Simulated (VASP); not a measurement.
Be3Ir:

```
Be Ir
1.0
     0.00000   -3.26322    0.00000
    -3.26322    0.00000    0.00000
     0.00000    0.00000   -7.25114
Be Ir
6 2
Direct
  0.10011 0.57517 0.23846
  0.39989 0.92483 0.76154
  0.41242 0.95709 0.24877
  0.08758 0.54291 0.75123
  0.51549 0.55716 0.99371
  0.98451 0.94284 0.50629
  0.55866 0.59324 0.54584
  0.94134 0.90676 0.95416
```

The cell comes from a database or a generator and needn't be the stable form of this composition.

The cell isn't the ideal one: a zone-boundary wave of random shape, sigma 0.25 Å.

* Program: VASP 6.6.1
* Task: relaxation of cell and atoms
* Functional: PBE
* Potentials or basis: VASP PAW PBE potentials, release 64 (Be, Ir)
* Cutoff: 600 eV
* k mesh: 8 × 8 × 4
* Occupations: methfessel-paxton, width 0.1 eV
* Spin: no spin polarisation

At the start: pressure 45.6 GPa; volume 9.65 Å³/atom.

Q: Where does the relaxation end?

A: Over 20 steps the energy falls by 1198.7 meV/atom and the volume is 9.72 Å³/atom (+0.7 %); space group Immm (No. 71, to 0.05 Å).

The path:
| step | energy change (eV) | largest force (eV/Å) | pressure (GPa) | volume (Å³) |
| --- | --- | --- | --- | --- |
| 1 | 0.0000 | 10.6578 | 45.64 | 77.21 |
| 2 | -4.2624 | 0.9719 | -27.80 | 110.87 |
| 3 | -7.0610 | 1.9878 | -16.69 | 92.41 |
| 4 | -7.1089 | 2.1628 | -15.26 | 91.46 |
| 5 | -7.1356 | 2.5640 | -11.95 | 89.56 |
| 6 | -8.5477 | 2.0325 | -4.41 | 81.67 |
| 7 | -9.0326 | 1.4098 | 10.26 | 74.51 |
| 8 | -9.3531 | 1.7426 | 4.96 | 76.16 |
| 9 | -9.3876 | 1.1935 | 5.63 | 75.79 |
| 10 | -9.5455 | 0.2515 | -4.10 | 79.48 |
| 11 | -9.5491 | 0.2721 | -2.97 | 78.98 |
| 12 | -9.5820 | 0.1838 | 0.32 | 77.61 |
| 13 | -9.5821 | 0.1701 | 0.18 | 77.67 |
| 14 | -9.5863 | 0.0964 | 0.13 | 77.69 |
| 15 | -9.5875 | 0.0616 | 0.11 | 77.71 |
| 16 | -9.5887 | 0.0358 | -0.12 | 77.80 |
| 17 | -9.5891 | 0.0381 | -0.33 | 77.88 |
| 18 | -9.5895 | 0.0307 | 0.26 | 77.64 |
| 19 | -9.5895 | 0.0295 | 0.17 | 77.68 |
| 20 | -9.5898 | 0.0168 | 0.05 | 77.73 |

Final structure:
```
CELL_PARAMETERS angstrom
0.00213 -3.32267 -0.00268
-3.22476 -0.00097 0.00148
-0.00217 0.00462 -7.25436
ATOMIC_POSITIONS crystal
Be 0.99979 0.49961 0.25040
Be 0.50018 0.00051 0.75009
Be 0.49986 0.99961 0.24937
Be 0.99995 0.50027 0.74962
Be 0.49998 0.50002 0.00023
Be 0.00018 0.99998 0.50073
Ir 0.50003 0.50004 0.49984
Ir 0.00003 0.99996 0.99972
```

Timing: the PBE cell relaxation behind this (8 atoms in its input) took 40 min of wall time on one MPI rank of AMD EPYC 9R45 (Zen 5). The command was `mpirun -np 1 vasp_std > vasp.out`. The host was shared with other jobs.
